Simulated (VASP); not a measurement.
# CaS (Oldhamite): thermal expansion, part 2 of 2

Aim: the thermal expansion and heat capacity of CaS (Oldhamite) from phonons at several volumes. The start is a cell from a database of measured crystal structures.

VASP 6.6.1; PBEsol; plane waves and PAW (Ca_sv, S).

So far. Step 10 (Static energy at fixed volume, volume scale 0.98): Little changed from the start: no atom moved by 0.005 Å and no cell edge by 0.1 %.

The database entry behind the starting cell differs from later determinations by our own check (0.1 to 0.3 % short, probably kX units), so it need not match the best structure at ambient conditions.

### Step 11. Force constants in the supercell, volume scale 0.98

System of this step: CaS (Oldhamite). The cell holds 54 atoms: 27 Ca and 27 S. Cell: a = 11.883 Å, b = 11.883 Å, c = 11.883 Å, α = 60.0°, β = 60.0°, γ = 60.0°. It derives from CaS (Oldhamite), repeated 3×3×3.

INCAR

```
SYSTEM = CaS
PREC = Accurate
ENCUT = 400
EDIFF = 1E-07
NELM = 100
ISMEAR = 0
SIGMA = 0.05
LREAL = Auto
ALGO = Normal
GGA = PS
LWAVE = .FALSE.
LCHARG = .FALSE.
KPAR = 4
IBRION = 6
NSW = 1
NFREE = 2
POTIM = 0.015
ISIF = 0
ADDGRID = .TRUE.
```

POSCAR

```
CaS
1.0
    0.0000000000      8.4023356734      8.4023356734
    8.4023356734      0.0000000000      8.4023356734
    8.4023356734      8.4023356734      0.0000000000
Ca S
27 27
Direct
    0.0000000000      0.0000000000      0.0000000000
    0.0000000000      0.0000000000      0.3333333333
    0.0000000000      0.0000000000      0.6666666667
    0.0000000000      0.3333333333      0.0000000000
    0.0000000000      0.3333333333      0.3333333333
    0.0000000000      0.3333333333      0.6666666667
    0.0000000000      0.6666666667      0.0000000000
    0.0000000000      0.6666666667      0.3333333333
    0.0000000000      0.6666666667      0.6666666667
    0.3333333333      0.0000000000      0.0000000000
    0.3333333333      0.0000000000      0.3333333333
    0.3333333333      0.0000000000      0.6666666667
    0.3333333333      0.3333333333      0.0000000000
    0.3333333333      0.3333333333      0.3333333333
    0.3333333333      0.3333333333      0.6666666667
    0.3333333333      0.6666666667      0.0000000000
    0.3333333333      0.6666666667      0.3333333333
    0.3333333333      0.6666666667      0.6666666667
    0.6666666667      0.0000000000      0.0000000000
    0.6666666667      0.0000000000      0.3333333333
    0.6666666667      0.0000000000      0.6666666667
    0.6666666667      0.3333333333      0.0000000000
    0.6666666667      0.3333333333      0.3333333333
    0.6666666667      0.3333333333      0.6666666667
    0.6666666667      0.6666666667      0.0000000000
    0.6666666667      0.6666666667      0.3333333333
    0.6666666667      0.6666666667      0.6666666667
    0.1666666667      0.1666666667      0.1666666667
    0.1666666667      0.1666666667      0.5000000000
    0.1666666667      0.1666666667      0.8333333333
    0.1666666667      0.5000000000      0.1666666667
    0.1666666667      0.5000000000      0.5000000000
    0.1666666667      0.5000000000      0.8333333333
    0.1666666667      0.8333333333      0.1666666667
    0.1666666667      0.8333333333      0.5000000000
    0.1666666667      0.8333333333      0.8333333333
    0.5000000000      0.1666666667      0.1666666667
    0.5000000000      0.1666666667      0.5000000000
    0.5000000000      0.1666666667      0.8333333333
    0.5000000000      0.5000000000      0.1666666667
    0.5000000000      0.5000000000      0.5000000000
    0.5000000000      0.5000000000      0.8333333333
    0.5000000000      0.8333333333      0.1666666667
    0.5000000000      0.8333333333      0.5000000000
    0.5000000000      0.8333333333      0.8333333333
    0.8333333333      0.1666666667      0.1666666667
    0.8333333333      0.1666666667      0.5000000000
    0.8333333333      0.1666666667      0.8333333333
    0.8333333333      0.5000000000      0.1666666667
    0.8333333333      0.5000000000      0.5000000000
    0.8333333333      0.5000000000      0.8333333333
    0.8333333333      0.8333333333      0.1666666667
    0.8333333333      0.8333333333      0.5000000000
    0.8333333333      0.8333333333      0.8333333333
```

KPOINTS

```
Automatic mesh
0
Gamma
2 2 2
0 0 0
```

The projector-augmented-wave data sets are Ca_sv and S (PBE family, release 64).

Started as:

```
$ mpirun -np 12 vasp_std
```

The job ended after 12 min (12 MPI ranks of Intel Xeon 6975P-C (Granite Rapids), shared host; peak memory 14 GiB).

Table of vibrational free energy by temperature:

```csv
temperature (K),vibrational free energy (meV/atom)
0,38.1
40,38.0
80,37.1
120,34.2
160,29.2
200,22.3
240,13.6
280,3.47
320,-8.03
360,-20.7
400,-34.5
440,-49.3
480,-65.0
520,-81.5
560,-98.8
600,-117
640,-135
680,-155
720,-175
760,-195
800,-216
840,-238
```

### Step 12. Static energy at fixed volume, volume scale 1.06

System of this step: CaS (Oldhamite). Symmetry: Fm-3m, No. 225, cubic system. Conventional cell: a = 5.750 Å, b = 5.750 Å, c = 5.750 Å, α = 90.00°, β = 90.00°, γ = 90.00°. Ca has 6 S at 2.88 Å nearest. Nearest to S lie 6 Ca at 2.88 Å. Farther neighbours and most contacts between anions are not listed.

INCAR

```
SYSTEM = CaS
PREC = Accurate
ENCUT = 400
EDIFF = 1E-08
NELM = 100
ISMEAR = 0
SIGMA = 0.05
LREAL = .FALSE.
ALGO = Normal
GGA = PS
NBANDS = 14
LORBIT = 11
LWAVE = .FALSE.
LCHARG = .FALSE.
KPAR = 12
IBRION = 2
NSW = 30
ISIF = 4
EDIFFG = -0.002
```

POSCAR

```
CaS
1.0
    0.0000000000      2.8750056516      2.8750056516
    2.8750056516      0.0000000000      2.8750056516
    2.8750056516      2.8750056516      0.0000000000
Ca S
1 1
Direct
    0.0000000000      0.0000000000      0.0000000000
    0.5000000000      0.5000000000      0.5000000000
```

KPOINTS

```
Automatic mesh
0
Gamma
10 10 10
0 0 0
```

Started as:

```
$ mpirun -np 12 vasp_std
```

Run time: 3 s. Hardware: 12 MPI ranks; peak memory 2 GiB; 28 s of CPU time.

### Step 13. Force constants in the supercell, volume scale 1.06

System of this step: CaS (Oldhamite). The cell holds 54 atoms: 27 Ca and 27 S. Its edges and angles: a = 12.198 Å, b = 12.198 Å, c = 12.198 Å, α = 60.0°, β = 60.0°, γ = 60.0°. It derives from CaS (Oldhamite), repeated 3×3×3.

INCAR

```
SYSTEM = CaS
PREC = Accurate
ENCUT = 400
EDIFF = 1E-07
NELM = 100
ISMEAR = 0
SIGMA = 0.05
LREAL = Auto
ALGO = Normal
GGA = PS
LWAVE = .FALSE.
LCHARG = .FALSE.
KPAR = 4
IBRION = 6
NSW = 1
NFREE = 2
POTIM = 0.015
ISIF = 0
ADDGRID = .TRUE.
```

POSCAR

```
CaS
1.0
    0.0000000000      8.6250169548      8.6250169548
    8.6250169548      0.0000000000      8.6250169548
    8.6250169548      8.6250169548      0.0000000000
Ca S
27 27
Direct
    0.0000000000      0.0000000000      0.0000000000
    0.0000000000      0.0000000000      0.3333333333
    0.0000000000      0.0000000000      0.6666666667
    0.0000000000      0.3333333333      0.0000000000
    0.0000000000      0.3333333333      0.3333333333
    0.0000000000      0.3333333333      0.6666666667
    0.0000000000      0.6666666667      0.0000000000
    0.0000000000      0.6666666667      0.3333333333
    0.0000000000      0.6666666667      0.6666666667
    0.3333333333      0.0000000000      0.0000000000
    0.3333333333      0.0000000000      0.3333333333
    0.3333333333      0.0000000000      0.6666666667
    0.3333333333      0.3333333333      0.0000000000
    0.3333333333      0.3333333333      0.3333333333
    0.3333333333      0.3333333333      0.6666666667
    0.3333333333      0.6666666667      0.0000000000
    0.3333333333      0.6666666667      0.3333333333
    0.3333333333      0.6666666667      0.6666666667
    0.6666666667      0.0000000000      0.0000000000
    0.6666666667      0.0000000000      0.3333333333
    0.6666666667      0.0000000000      0.6666666667
    0.6666666667      0.3333333333      0.0000000000
    0.6666666667      0.3333333333      0.3333333333
    0.6666666667      0.3333333333      0.6666666667
    0.6666666667      0.6666666667      0.0000000000
    0.6666666667      0.6666666667      0.3333333333
    0.6666666667      0.6666666667      0.6666666667
    0.1666666667      0.1666666667      0.1666666667
    0.1666666667      0.1666666667      0.5000000000
    0.1666666667      0.1666666667      0.8333333333
    0.1666666667      0.5000000000      0.1666666667
    0.1666666667      0.5000000000      0.5000000000
    0.1666666667      0.5000000000      0.8333333333
    0.1666666667      0.8333333333      0.1666666667
    0.1666666667      0.8333333333      0.5000000000
    0.1666666667      0.8333333333      0.8333333333
    0.5000000000      0.1666666667      0.1666666667
    0.5000000000      0.1666666667      0.5000000000
    0.5000000000      0.1666666667      0.8333333333
    0.5000000000      0.5000000000      0.1666666667
    0.5000000000      0.5000000000      0.5000000000
    0.5000000000      0.5000000000      0.8333333333
    0.5000000000      0.8333333333      0.1666666667
    0.5000000000      0.8333333333      0.5000000000
    0.5000000000      0.8333333333      0.8333333333
    0.8333333333      0.1666666667      0.1666666667
    0.8333333333      0.1666666667      0.5000000000
    0.8333333333      0.1666666667      0.8333333333
    0.8333333333      0.5000000000      0.1666666667
    0.8333333333      0.5000000000      0.5000000000
    0.8333333333      0.5000000000      0.8333333333
    0.8333333333      0.8333333333      0.1666666667
    0.8333333333      0.8333333333      0.5000000000
    0.8333333333      0.8333333333      0.8333333333
```

KPOINTS

```
Automatic mesh
0
Gamma
2 2 2
0 0 0
```

Started as:

```
$ mpirun -np 12 vasp_std
```

Wall time 12 min (12 MPI ranks); peak memory 14 GiB.

Vibrational free energy against temperature:

```csv
temperature (K),vibrational free energy (meV/atom)
0,33.5
40,33.4
80,32.2
120,28.6
160,22.8
200,14.8
240,5.07
280,-6.23
320,-18.9
360,-32.8
400,-47.8
440,-63.8
480,-80.7
520,-98.4
560,-117
600,-136
640,-156
680,-177
720,-198
760,-220
800,-242
840,-265
```

### Step 14. Static energy at fixed volume, volume scale 1.08

System of this step: CaS (Oldhamite). The structure is cubic, space group Fm-3m (No. 225). Conventional cell: a = 5.786 Å, b = 5.786 Å, c = 5.786 Å, α = 90.00°, β = 90.00°, γ = 90.00°. Nearest to Ca lie 6 S at 2.89 Å. Nearest to S lie 6 Ca at 2.89 Å. Farther neighbours and most contacts between anions are not listed.

INCAR

```
SYSTEM = CaS
PREC = Accurate
ENCUT = 400
EDIFF = 1E-08
NELM = 100
ISMEAR = 0
SIGMA = 0.05
LREAL = .FALSE.
ALGO = Normal
GGA = PS
NBANDS = 14
LORBIT = 11
LWAVE = .FALSE.
LCHARG = .FALSE.
KPAR = 12
IBRION = 2
NSW = 30
ISIF = 4
EDIFFG = -0.002
```

POSCAR

```
CaS
1.0
    0.0000000000      2.8929749035      2.8929749035
    2.8929749035      0.0000000000      2.8929749035
    2.8929749035      2.8929749035      0.0000000000
Ca S
1 1
Direct
    0.0000000000      0.0000000000      0.0000000000
    0.5000000000      0.5000000000      0.5000000000
```

KPOINTS

```
Automatic mesh
0
Gamma
10 10 10
0 0 0
```

Started as:

```
$ mpirun -np 12 vasp_std
```

It took 2.6 s on 12 MPI ranks; peak memory 2 GiB.

### Step 15. The series together

Times are for 12 MPI ranks of Intel Xeon 6975P-C (Granite Rapids), shared host. The runs compared:

```csv
no.,volume scale,energy at zero smearing (eV),pressure (GPa),time,memory (GiB)
1,0.98,-10.91,1.302,3 s,2.0
2,1,-10.92,0.005772,4 s,2.0
3,1.02,-10.91,-1.164,2.8 s,2.0
4,1.04,-10.90,-2.218,2.6 s,2.0
5,1.06,-10.89,-3.170,3 s,2.0
6,1.08,-10.87,-4.028,2.6 s,2.0
```

### Step 16. Force constants in the supercell, volume scale 1.08

System of this step: CaS (Oldhamite). The cell holds 54 atoms: 27 Ca and 27 S. Cell: a = 12.274 Å, b = 12.274 Å, c = 12.274 Å, α = 60.0°, β = 60.0°, γ = 60.0°. It derives from CaS (Oldhamite), repeated 3×3×3.

INCAR

```
SYSTEM = CaS
PREC = Accurate
ENCUT = 400
EDIFF = 1E-07
NELM = 100
ISMEAR = 0
SIGMA = 0.05
LREAL = Auto
ALGO = Normal
GGA = PS
LWAVE = .FALSE.
LCHARG = .FALSE.
KPAR = 4
IBRION = 6
NSW = 1
NFREE = 2
POTIM = 0.015
ISIF = 0
ADDGRID = .TRUE.
```

POSCAR

```
CaS
1.0
    0.0000000000      8.6789247105      8.6789247105
    8.6789247105      0.0000000000      8.6789247105
    8.6789247105      8.6789247105      0.0000000000
Ca S
27 27
Direct
    0.0000000000      0.0000000000      0.0000000000
    0.0000000000      0.0000000000      0.3333333333
    0.0000000000      0.0000000000      0.6666666667
    0.0000000000      0.3333333333      0.0000000000
    0.0000000000      0.3333333333      0.3333333333
    0.0000000000      0.3333333333      0.6666666667
    0.0000000000      0.6666666667      0.0000000000
    0.0000000000      0.6666666667      0.3333333333
    0.0000000000      0.6666666667      0.6666666667
    0.3333333333      0.0000000000      0.0000000000
    0.3333333333      0.0000000000      0.3333333333
    0.3333333333      0.0000000000      0.6666666667
    0.3333333333      0.3333333333      0.0000000000
    0.3333333333      0.3333333333      0.3333333333
    0.3333333333      0.3333333333      0.6666666667
    0.3333333333      0.6666666667      0.0000000000
    0.3333333333      0.6666666667      0.3333333333
    0.3333333333      0.6666666667      0.6666666667
    0.6666666667      0.0000000000      0.0000000000
    0.6666666667      0.0000000000      0.3333333333
    0.6666666667      0.0000000000      0.6666666667
    0.6666666667      0.3333333333      0.0000000000
    0.6666666667      0.3333333333      0.3333333333
    0.6666666667      0.3333333333      0.6666666667
    0.6666666667      0.6666666667      0.0000000000
    0.6666666667      0.6666666667      0.3333333333
    0.6666666667      0.6666666667      0.6666666667
    0.1666666667      0.1666666667      0.1666666667
    0.1666666667      0.1666666667      0.5000000000
    0.1666666667      0.1666666667      0.8333333333
    0.1666666667      0.5000000000      0.1666666667
    0.1666666667      0.5000000000      0.5000000000
    0.1666666667      0.5000000000      0.8333333333
    0.1666666667      0.8333333333      0.1666666667
    0.1666666667      0.8333333333      0.5000000000
    0.1666666667      0.8333333333      0.8333333333
    0.5000000000      0.1666666667      0.1666666667
    0.5000000000      0.1666666667      0.5000000000
    0.5000000000      0.1666666667      0.8333333333
    0.5000000000      0.5000000000      0.1666666667
    0.5000000000      0.5000000000      0.5000000000
    0.5000000000      0.5000000000      0.8333333333
    0.5000000000      0.8333333333      0.1666666667
    0.5000000000      0.8333333333      0.5000000000
    0.5000000000      0.8333333333      0.8333333333
    0.8333333333      0.1666666667      0.1666666667
    0.8333333333      0.1666666667      0.5000000000
    0.8333333333      0.1666666667      0.8333333333
    0.8333333333      0.5000000000      0.1666666667
    0.8333333333      0.5000000000      0.5000000000
    0.8333333333      0.5000000000      0.8333333333
    0.8333333333      0.8333333333      0.1666666667
    0.8333333333      0.8333333333      0.5000000000
    0.8333333333      0.8333333333      0.8333333333
```

KPOINTS

```
Automatic mesh
0
Gamma
2 2 2
0 0 0
```

Started as:

```
$ mpirun -np 12 vasp_std
```

It took 11 min on 12 MPI ranks; peak memory 14 GiB.

### Step 17. Comparing the runs

Times are for 12 MPI ranks of Intel Xeon 6975P-C (Granite Rapids), shared host. The series side by side:

```csv
no.,volume scale,free energy 300 (meV/atom),zero point energy (meV/atom),highest frequency (cm⁻¹),time,memory (GiB)
1,0.98,-2.121,38.09,322.9,12 min,14
2,1,-4.548,36.95,316.1,13 min,14
3,1.02,-7.204,35.75,309.2,12 min,14
4,1.04,-9.954,34.57,302.6,11 min,14
5,1.06,-12.40,33.52,296.7,12 min,14
6,1.08,-14.87,32.51,291.1,11 min,14
```

The runs together. The vibrational free energy by temperature; values in meV/atom:

```csv
temperature (K),0.98,1,1.02,1.04,1.06,1.08
0,38.1,36.9,35.8,34.6,33.5,32.5
40,38.0,36.9,35.7,34.5,33.4,32.4
80,37.1,35.8,34.6,33.3,32.2,31.1
120,34.2,32.8,31.4,29.9,28.6,27.3
160,29.2,27.6,26.0,24.3,22.8,21.2
200,22.3,20.5,18.6,16.6,14.8,13.0
240,13.6,11.6,9.38,7.10,5.07,3.03
280,3.47,1.18,-1.33,-3.92,-6.23,-8.55
320,-8.03,-10.6,-13.4,-16.3,-18.9,-21.5
360,-20.7,-23.6,-26.7,-29.9,-32.8,-35.7
400,-34.5,-37.6,-41.1,-44.6,-47.8,-51.0
440,-49.3,-52.7,-56.4,-60.3,-63.8,-67.3
480,-65.0,-68.6,-72.7,-76.9,-80.7,-84.5
520,-81.5,-85.4,-89.8,-94.4,-98.4,-103
560,-98.8,-103,-108,-113,-117,-121
600,-117,-121,-126,-132,-136,-141
640,-135,-140,-146,-151,-156,-161
680,-155,-160,-166,-171,-177,-182
720,-175,-180,-186,-192,-198,-203
760,-195,-201,-207,-214,-220,-225
800,-216,-222,-229,-236,-242,-248
840,-238,-244,-251,-258,-265,-271
```

### Step 18. Thermal expansion

This step: quasi-harmonic approximation, PBEsol, no electronic free energy; plane waves and PAW (VASP 6.6.1).

At each temperature the sum of static and vibrational free energy is fitted against volume; its minimum is the volume at that temperature.

This step runs nothing: it gathers the runs above.

This step gave:

| Property | Result |
| --- | --- |
| volume expansion 300 | 45.48 1e-6/K |
| volume 300 | 22.79 Å³/atom |
| bulk modulus 300 | 57.84 GPa |
| heat capacity p 300 | 23.61 J/K/mol of atoms |
| static volume | 22.44 Å³/atom |

The volume by temperature:

```csv
temperature (K),volume (Å³/atom)
0,22.6
20,22.6
40,22.6
60,22.6
80,22.6
100,22.6
120,22.6
160,22.7
180,22.7
200,22.7
220,22.7
240,22.7
260,22.7
280,22.8
300,22.8
320,22.8
340,22.8
360,22.9
380,22.9
420,22.9
440,22.9
460,23.0
480,23.0
500,23.0
520,23.0
540,23.1
560,23.1
580,23.1
600,23.1
620,23.2
640,23.2
680,23.2
700,23.2
720,23.3
740,23.3
760,23.3
780,23.3
800,23.4
```

Volume expansion coefficient against temperature:

temperature (K), volume expansion coefficient (1e-6/K) and a bar:
```
       40        4.7 
       60       10.4 ###
      100       24.3 ############
      120       29.5 ###############
      140       33.3 #################
      180       38.6 #####################
      200       40.3 ######################
      220       41.8 #######################
      240       42.9 #######################
      280       44.8 ########################
      300       45.5 #########################
      320       46.1 #########################
      360       47.2 ##########################
      380       47.6 ##########################
      400       48.1 ##########################
      440       48.8 ###########################
      460       49.2 ###########################
      480       49.5 ###########################
      520       50.1 ############################
      540       50.4 ############################
      560       50.8 ############################
      600       51.3 ############################
      620       51.6 #############################
      640       51.9 #############################
      660       52.2 #############################
      700       52.7 #############################
      720       52.9 #############################
      740       53.2 ##############################
      780       53.7 ##############################
      800       53.8 ##############################
```

Isothermal bulk modulus against temperature:

```csv
temperature (K),isothermal bulk modulus (GPa)
0,60.4
20,60.4
40,60.4
60,60.3
80,60.2
100,60.0
120,59.8
160,59.4
180,59.2
200,59.0
220,58.8
240,58.5
260,58.3
280,58.1
300,57.8
320,57.6
340,57.4
360,57.2
380,56.9
420,56.5
440,56.2
460,56.0
480,55.8
500,55.5
520,55.3
540,55.1
560,54.8
580,54.6
600,54.4
620,54.1
640,53.9
680,53.4
700,53.2
720,53.0
740,52.7
760,52.5
780,52.3
800,52.0
```

Heat capacity against temperature; values in J/K/mol of atoms:

```csv
temperature (K),Cp,Cv
0,0,0
20,0.272,0.272
60,6.24,6.23
80,10.3,10.2
120,16.1,16.0
140,18.0,17.9
160,19.4,19.2
200,21.3,21.1
220,22.0,21.7
240,22.5,22.2
280,23.3,22.9
300,23.6,23.1
340,24.1,23.5
360,24.3,23.7
380,24.5,23.8
420,24.8,24.0
440,24.9,24.1
460,25.0,24.2
500,25.2,24.3
520,25.3,24.3
560,25.5,24.4
580,25.6,24.5
600,25.7,24.5
640,25.8,24.5
660,25.9,24.6
680,26.0,24.6
720,26.1,24.6
740,26.2,24.7
780,26.3,24.7
800,26.4,24.7
```

### Step 19. Summary of results

| Property | Result |
| --- | --- |
| volume expansion at 300 K | 45.5 1e-6/K |
| volume at 300 K | 22.8 Å³/atom |
| bulk modulus at 300 K | 57.8 GPa |
| heat capacity at constant pressure, 300 K | 23.6 J/K/mol of atoms |

**Reading.** The volume grows by 45.5 millionths per kelvin at 300 K, and lies 1.6 % above the static minimum there. The vibrational free energies scatter by 0.09 meV/atom about their fit near 300 K. A fit linear in ln V would give 45.7 millionths per kelvin and 58.4 GPa at 300 K, which shows how far the choice of fit matters. Phonon-phonon terms beyond the change with volume are left out, and the supercell is small, so the curves are least sure at high temperature.

[Lines on the potential files, build, host, timing and source positions are cut from VASP's logs without a mark.]

[Logs are printed without paths, hosts, clocks, repeated set-up lines and the standing remarks that a program may print on its own settings, such as how far it seeks lower states.]

[Hosts, paths, dates, database ids (printed as entryN), source tags and the programs' standing remarks are cut or masked in the printed files.]

[In band tables of VASP the shares of atoms and orbitals are scaled to a sum of 1 inside the atoms' spheres.]
